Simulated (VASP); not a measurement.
# GaFe3 (Pm-3m) in VASP: notebook, part 2 of 2

VASP 6.6.1.

**3. Single point, PBEsol, collinear spin, ferromagnetic start**

This run uses another cell than the first one, of 11.12 Å³/atom.

The input, INCAR:

```
SYSTEM = GaFe3
PREC = Accurate
ENCUT = 520
EDIFF = 1E-6
ISMEAR = -1
SIGMA = 0.1
LREAL = .FALSE.
LASPH = .TRUE.
NELM = 150
ALGO = Normal
ISIF = 2
LWAVE = .FALSE.
LCHARG = .TRUE.
ISPIN = 2
MAGMOM = 0 3.5 3.5 3.5
LORBIT = 11
LMAXMIX = 4
GGA = PS
LELF = .TRUE.
LVHAR = .TRUE.
NBANDS = 30
```

The input, KPOINTS:

```
regular mesh
0
G
  5 5 5
  0 0 0
```

The input, POSCAR:

```
GaFe3
1.0
    3.5427529807      0.0000000000      0.0000000000
    0.0000000000      3.5427529807      0.0000000000
    0.0000000000      0.0000000000      3.5427529807
Ga Fe
1 3
Direct
    0.0000000000      0.0000000000      0.0000000000
    0.0000000000      0.5000000000      0.5000000000
    0.5000000000      0.0000000000      0.5000000000
    0.5000000000      0.5000000000      0.0000000000
```

Potentials or basis: VASP PAW PBE potentials, release 64 (Ga_d, Fe).

Started as:

```
cat potpaw_PBE.64/Ga_d/POTCAR potpaw_PBE.64/Fe/POTCAR > POTCAR
mpirun -np 1 vasp_std > vasp.out
```

OUTCAR:

```text
SYSTEM = GaFe3
   PREC = Accurate
   ENCUT = 520
   EDIFF = 1E-6
   ISMEAR = -1
   LREAL = .FALSE.
   LASPH = .TRUE.
   NELM = 150
   ISIF = 2
   ISPIN = 2
   LORBIT = 11
   GGA = PS

 ion  position               nearest neighbor table
   1  0.000  0.000  0.000-   2 2.51   3 2.51   4 2.51   2 2.51   3 2.51   2 2.51   4 2.51   2 2.51
                             3 2.51   4 2.51   3 2.51   4 2.51
   2  0.000  0.500  0.500-   1 2.51   3 2.51   4 2.51   1 2.51   4 2.51   1 2.51   3 2.51   1 2.51
                             3 2.51   4 2.51   4 2.51   3 2.51
   3  0.500  0.000  0.500-   1 2.51   2 2.51   4 2.51   1 2.51   4 2.51   2 2.51   4 2.51   4 2.51
                             1 2.51   2 2.51   1 2.51   2 2.51
   4  0.500  0.500  0.000-   1 2.51   2 2.51   3 2.51   2 2.51   3 2.51   1 2.51   3 2.51   3 2.51
                             1 2.51   2 2.51   2 2.51   1 2.51

  LATTYP: Found a simple cubic cell.
 ALAT       =     3.5427529807

  Lattice vectors:

 A1 = (   3.5427529807,   0.0000000000,   0.0000000000)
 A2 = (   0.0000000000,   3.5427529807,   0.0000000000)
 A3 = (   0.0000000000,   0.0000000000,   3.5427529807)

Analysis of symmetry for initial positions (statically):
=====================================================================
 Subroutine PRICEL returns:
 Original cell was already a primitive cell.

 Routine SETGRP: Setting up the symmetry group for a
 simple cubic supercell.

 Subroutine GETGRP returns: Found 48 space group operations
 (whereof 48 operations were pure point group operations)
 out of a pool of 48 trial point group operations.

The static configuration has the point symmetry O_h .

Analysis of symmetry for dynamics (positions and initial velocities):
=====================================================================
 Subroutine PRICEL returns:
 Original cell was already a primitive cell.

 Routine SETGRP: Setting up the symmetry group for a
 simple cubic supercell.

 Subroutine GETGRP returns: Found 48 space group operations
 (whereof 48 operations were pure point group operations)
 out of a pool of 48 trial point group operations.

[... 156 lines left out ...]
 cond. band min:       7.3773069933   @ k =   0.4000   0.0000   0.0000
 fundamental gap:      0.1154832896
 Fermi energy:         7.3064212126

 spin component 1

 k-point     1 :       0.0000    0.0000    0.0000
  band No.  band energies     occupation
      1      -7.3206      1.00000
      2      -7.3206      1.00000
      3      -7.2598      1.00000
      4      -7.2598      1.00000
      5      -7.2598      1.00000
      6      -3.7569      1.00000
[... 319 lines left out ...]
     29      24.4718      0.00000
     30      24.4740      0.00000
 Fermi energy:         7.3064212126

 spin component 2

 k-point     1 :       0.0000    0.0000    0.0000
  band No.  band energies     occupation
      1      -7.3297      1.00000
      2      -7.3297      1.00000
      3      -7.2611      1.00000
      4      -7.2611      1.00000
      5      -7.2611      1.00000
      6      -3.5914      1.00000
[... 319 lines left out ...]
     29      24.6150      0.00000
     30      24.6151      0.00000

------------------------ aborting loop because EDIFF is reached ----------------------------------------

  FORCE on cell =-STRESS in cart. coord.  units (eV):
  Direction    XX          YY          ZZ          XY          YZ          ZX
  --------------------------------------------------------------------------------------
  -------------------------------------------------------------------------------------
  Total        2.4449318      2.4449318      2.4449318      0.0000000      0.0000000      0.0000000
  in kB       88.0956997     88.0956997     88.0956997      0.0000000      0.0000000      0.0000000
  external PRESSURE =      88.0956997 kB  Pullay stress =       0.0000000 kB

 VOLUME and BASIS-vectors are now :
 -----------------------------------------------------------------------------
  energy-cutoff  :      520.00
  volume of cell :       44.47
      direct lattice vectors                 reciprocal lattice vectors
     3.542752981  0.000000000  0.000000000     0.282266363  0.000000000  0.000000000
     0.000000000  3.542752981  0.000000000     0.000000000  0.282266363  0.000000000
     0.000000000  0.000000000  3.542752981     0.000000000  0.000000000  0.282266363

 POSITION                                       TOTAL-FORCE (eV/Angst)
 -----------------------------------------------------------------------------------
      0.00000      0.00000      0.00000         0.000000      0.000000      0.000000
      0.00000      1.77138      1.77138         0.000000      0.000000      0.000000
      1.77138      0.00000      1.77138         0.000000      0.000000      0.000000
      1.77138      1.77138      0.00000         0.000000      0.000000      0.000000
 -----------------------------------------------------------------------------------
    total drift:                               -0.000000      0.000000      0.000000

  FREE ENERGIE OF THE ION-ELECTRON SYSTEM (eV)
  ---------------------------------------------------
  free  energy   TOTEN  =       -30.6448492779 eV

  energy  without entropy=      -30.5456390205  energy(sigma->0) =      -30.59524415

 total charge

# of ion       s       p       d       tot
------------------------------------------
    1        0.904   1.024  10.055  11.982
    2        0.482   0.579   6.321   7.382
    3        0.482   0.579   6.321   7.382
    4        0.482   0.579   6.321   7.382
--------------------------------------------------
tot          2.351   2.761  29.016  34.128

 magnetization (x)

# of ion       s       p       d       tot
------------------------------------------
    1       -0.013  -0.125   0.026  -0.112
    2        0.002  -0.001   2.143   2.145
    3        0.002  -0.001   2.143   2.145
    4        0.002  -0.001   2.143   2.145
--------------------------------------------------
tot         -0.006  -0.128   6.457   6.323
```

OSZICAR:

```text
N       E                     dE             d eps       ncg     rms          rms(c)
DAV:   1     0.256639999769E+03    0.25664E+03   -0.16080E+04  1310   0.201E+03
DAV:   2    -0.879590674373E+01   -0.26544E+03   -0.24863E+03  1200   0.397E+02
DAV:   3    -0.334280079076E+02   -0.24632E+02   -0.23749E+02  1320   0.127E+02
DAV:   4    -0.339355360469E+02   -0.50753E+00   -0.50688E+00  1374   0.209E+01
DAV:   5    -0.339447792877E+02   -0.92432E-02   -0.92428E-02  1408   0.270E+00    0.231E+01
DAV:   6    -0.318753120049E+02    0.20695E+01   -0.23816E+01  1426   0.705E+01    0.131E+01
DAV:   7    -0.307324553473E+02    0.11429E+01   -0.48454E+00  1378   0.360E+01    0.663E+00
DAV:   8    -0.306874988387E+02    0.44957E-01   -0.22595E-01  1390   0.369E+00    0.244E+00
DAV:   9    -0.306489010653E+02    0.38598E-01   -0.34566E-02  1574   0.231E+00    0.717E-01
DAV:  10    -0.306450338947E+02    0.38672E-02   -0.47767E-03  1330   0.737E-01    0.178E-01
DAV:  11    -0.306448450867E+02    0.18881E-03   -0.30089E-04  1510   0.206E-01    0.607E-02
DAV:  12    -0.306448490785E+02   -0.39918E-05   -0.57288E-05  1380   0.673E-02    0.214E-02
DAV:  13    -0.306448492779E+02   -0.19943E-06   -0.37040E-06  1410   0.204E-02
   1 F= -.30644849E+02 E0= -.30595244E+02  d E =-.992103E-01  mag=     6.4003
```

stdout:

```text
POSCAR found type information on POSCAR GaFe
 POSCAR found :  2 types and       4 ions
 scaLAPACK will be used
 -----------------------------------------------------------------------------
|                                                                             |
|                                                                             |
|     You enforced a specific xc type in the INCAR file but a different       |
|     I HOPE YOU KNOW WHAT YOU ARE DOING!                                     |
|                                                                             |
 -----------------------------------------------------------------------------

 LDA part: xc-table for (Slater+PW92), standard interpolation
 POSCAR, INCAR and KPOINTS ok, starting setup
 FFT: planning ... GRIDC
 FFT: planning ... GRID_SOFT
 FFT: planning ... GRID
 WAVECAR not read
 entering main loop
```

Run time: 38 s. Hardware: 1 thread of Intel Xeon 8259CL, shared host; peak memory 0.18 GiB.

What came out:

```yaml
Free_energy: -30.6448 eV
Pressure: 8.8 GPa
Net_moment: 6.40 μB per cell
Site_moments: Ga -0.11; Fe +2.15 μB
Valence_electrons_inside_the_program's_atomic_spheres: Ga 11.98; Fe 7.38
```

Caveat: the cell stands under pressure; the PAW data sets were made with another functional, which shifts forces and pressure a little.

**4. Single point, PBEsol, collinear spin, ferromagnetic start**

This run uses another cell than the first one, of 11.69 Å³/atom.

The input, INCAR:

```
PREC = Accurate
ENCUT = 520
EDIFF = 1E-6
ISMEAR = -1
SIGMA = 0.1
LREAL = F
LASPH = T
NELM = 150
ALGO = Normal
ISIF = 2
LWAVE = F
LCHARG = F
ISPIN = 2
MAGMOM = 0 3.5 3.5 3.5
LORBIT = 11
LMAXMIX = 4
GGA = PS
NBANDS = 30
```

The input, KPOINTS:

```
Automatic mesh
0
Gamma
  5 5 5
```

The input, POSCAR:

```
GaFe3
1.0
    3.6028308851      0.0000000000      0.0000000000
    0.0000000000      3.6028308851      0.0000000000
    0.0000000000      0.0000000000      3.6028308851
Ga Fe
1 3
Direct
    0.0000000000      0.0000000000      0.0000000000
    0.0000000000      0.5000000000      0.5000000000
    0.5000000000      0.0000000000      0.5000000000
    0.5000000000      0.5000000000      0.0000000000
```

Started as:

```
cat potpaw_PBE.64/Ga_d/POTCAR potpaw_PBE.64/Fe/POTCAR > POTCAR
mpirun -np 1 vasp_std > vasp.out
```

It took 42 s on 1 thread of Intel Xeon 8259CL, shared host; peak memory 0.18 GiB.

It converged, with:

```
Free energy                                           : -30.6977 eV
Pressure                                              : -0.9 GPa
Net moment                                            : 6.74 μB per cell
Site moments                                          : Ga -0.12; Fe +2.27 μB
Valence electrons inside the program's atomic spheres : Ga 11.90; Fe 7.27
```

Levels at points of the mesh, in eV from the Fermi level:
Spin up:
```
           k point  band 18  band 19  band 20  band 21  band 22  band 23  band 24  band 25  band 26  band 27
(0.00, 0.00, 0.00)    -0.47    -0.01    -0.01    -0.01     0.39     0.39     0.39     5.74     7.71     7.71
```
Spin down:
| k point | band 12 | band 13 | band 14 | band 15 | band 16 | band 17 | band 18 | band 19 |
| --- | --- | --- | --- | --- | --- | --- | --- | --- |
| (0.00, 0.00, 0.00) | -2.14 | 0.54 | 0.54 | 0.54 | 0.57 | 0.57 | 0.57 | 1.69 |

Caveat: the PAW data sets were made with another functional, which shifts forces and pressure a little.

**5. Relaxation of cell and atoms, PBEsol, collinear spin, ferromagnetic start**

This run uses another cell than the first one, of 12.67 Å³/atom.

The input, INCAR:

```
  ALGO = Normal
  EDIFF = 1E-7
  EDIFFG = -0.01
  ENCUT = 600
  GGA = PS
  IBRION = 2
  ISIF = 3
  ISMEAR = -1
  ISPIN = 2
  LASPH = T
  LCHARG = F
  LMAXMIX = 4
  LORBIT = 11
  LREAL = F
  LWAVE = F
  MAGMOM = 0 3.5 3.5 3.5
  NELM = 150
  NSW = 60
  PREC = Accurate
  SIGMA = 0.1
```

The input, KPOINTS:

```
k-points
0
Gamma
  5 5 5
```

The input, POSCAR:

```
GaFe3
1.0
    3.7010000000      0.0000000000      0.0000000000
    0.0000000000      3.7010000000      0.0000000000
    0.0000000000      0.0000000000      3.7010000000
Ga Fe
1 3
Direct
    0.0000000000      0.0000000000      0.0000000000
    0.0000000000      0.5000000000      0.5000000000
    0.5000000000      0.0000000000      0.5000000000
    0.5000000000      0.5000000000      0.0000000000
```

Started as:

```
cat potpaw_PBE.64/Ga_d/POTCAR potpaw_PBE.64/Fe/POTCAR > POTCAR
mpirun -np 1 vasp_std > vasp.out
```

It took 2.2 min on 1 thread of Intel Xeon 8259CL, shared host; peak memory 0.21 GiB.

The run converged. Its results:

- Free energy: -30.6996 eV
- Relaxed volume: 11.63 Å³/atom
- Relaxed cell: a = 3.596 Å, b = 3.596 Å, c = 3.596 Å, α = 90.00°, β = 90.00°, γ = 90.00°
- Space group after relaxing (to 0.1 Å): Pm-3m (No. 221)
- Energy gained by relaxing: 46.1 meV/atom
- Ionic steps: 3
- Pressure after relaxing: -0.1 GPa
- Net moment: 6.71 μB per cell
- Site moments: Ga -0.12; Fe +2.26 μB
- Valence electrons inside the program's atomic spheres: Ga 11.91; Fe 7.28

The path:
```
step  energy change (eV)  largest force (eV/Å)  pressure (GPa)  volume (Å³)
   1              0.0000                0.0000          -13.08        50.69
   2             -0.0623                0.0000           13.83        43.47
   3             -0.1843                0.0000           -0.10        46.52
```

Final structure:
```
CELL_PARAMETERS angstrom
3.59640 0.00000 0.00000
0.00000 3.59640 0.00000
0.00000 0.00000 3.59640
ATOMIC_POSITIONS crystal
Ga 0.00000 0.00000 0.00000
Fe 0.00000 0.50000 0.50000
Fe 0.50000 0.00000 0.50000
Fe 0.50000 0.50000 0.00000
```

Levels at points of the mesh, in eV from the Fermi level:
Spin up:
| k point | band 19 | band 20 | band 21 | band 22 | band 23 | band 24 | band 25 | band 26 |
| --- | --- | --- | --- | --- | --- | --- | --- | --- |
| (0.00, 0.00, 0.00) | 0.01 | 0.01 | 0.01 | 0.39 | 0.39 | 0.39 | 5.79 | 7.76 |
Spin down:
| k point | band 11 | band 12 | band 13 | band 14 | band 15 | band 16 | band 17 | band 18 | band 19 | band 20 |
| --- | --- | --- | --- | --- | --- | --- | --- | --- | --- | --- |
| (0.00, 0.00, 0.00) | -2.16 | -2.16 | 0.54 | 0.54 | 0.54 | 0.57 | 0.57 | 0.57 | 1.69 | 1.69 |

Caveat: the PAW data sets were made with another functional, which shifts forces and pressure a little.

**6. The runs side by side**

```csv
task,cell,cutoff (eV),gap on the mesh (eV),pressure (GPa),moment (μB)
single point,"a = 3.493 Å, 4 atoms",520,none,18.8,6.10
single point,"a = 3.543 Å, 4 atoms",520,none,8.8,6.40
single point,"a = 3.603 Å, 4 atoms",520,none,-0.9,6.74
relaxation of cell and atoms,"relaxed from a = 3.701 Å, 4 atoms",600,none,-0.1,6.71
```

Alike in all rows: level PBEsol; potentials or basis VASP PAW PBE potentials, release 64 (Ga_d, Fe); spin collinear, ferromagnetic start; k mesh 5 × 5 × 5; smearing fermi-dirac 0.1 eV.

Caveats: the PAW data sets were made with another functional, which shifts forces and pressure a little; the cell stands under pressure (at least some runs).

Absolute energies hang on the potentials; compare differences alone.
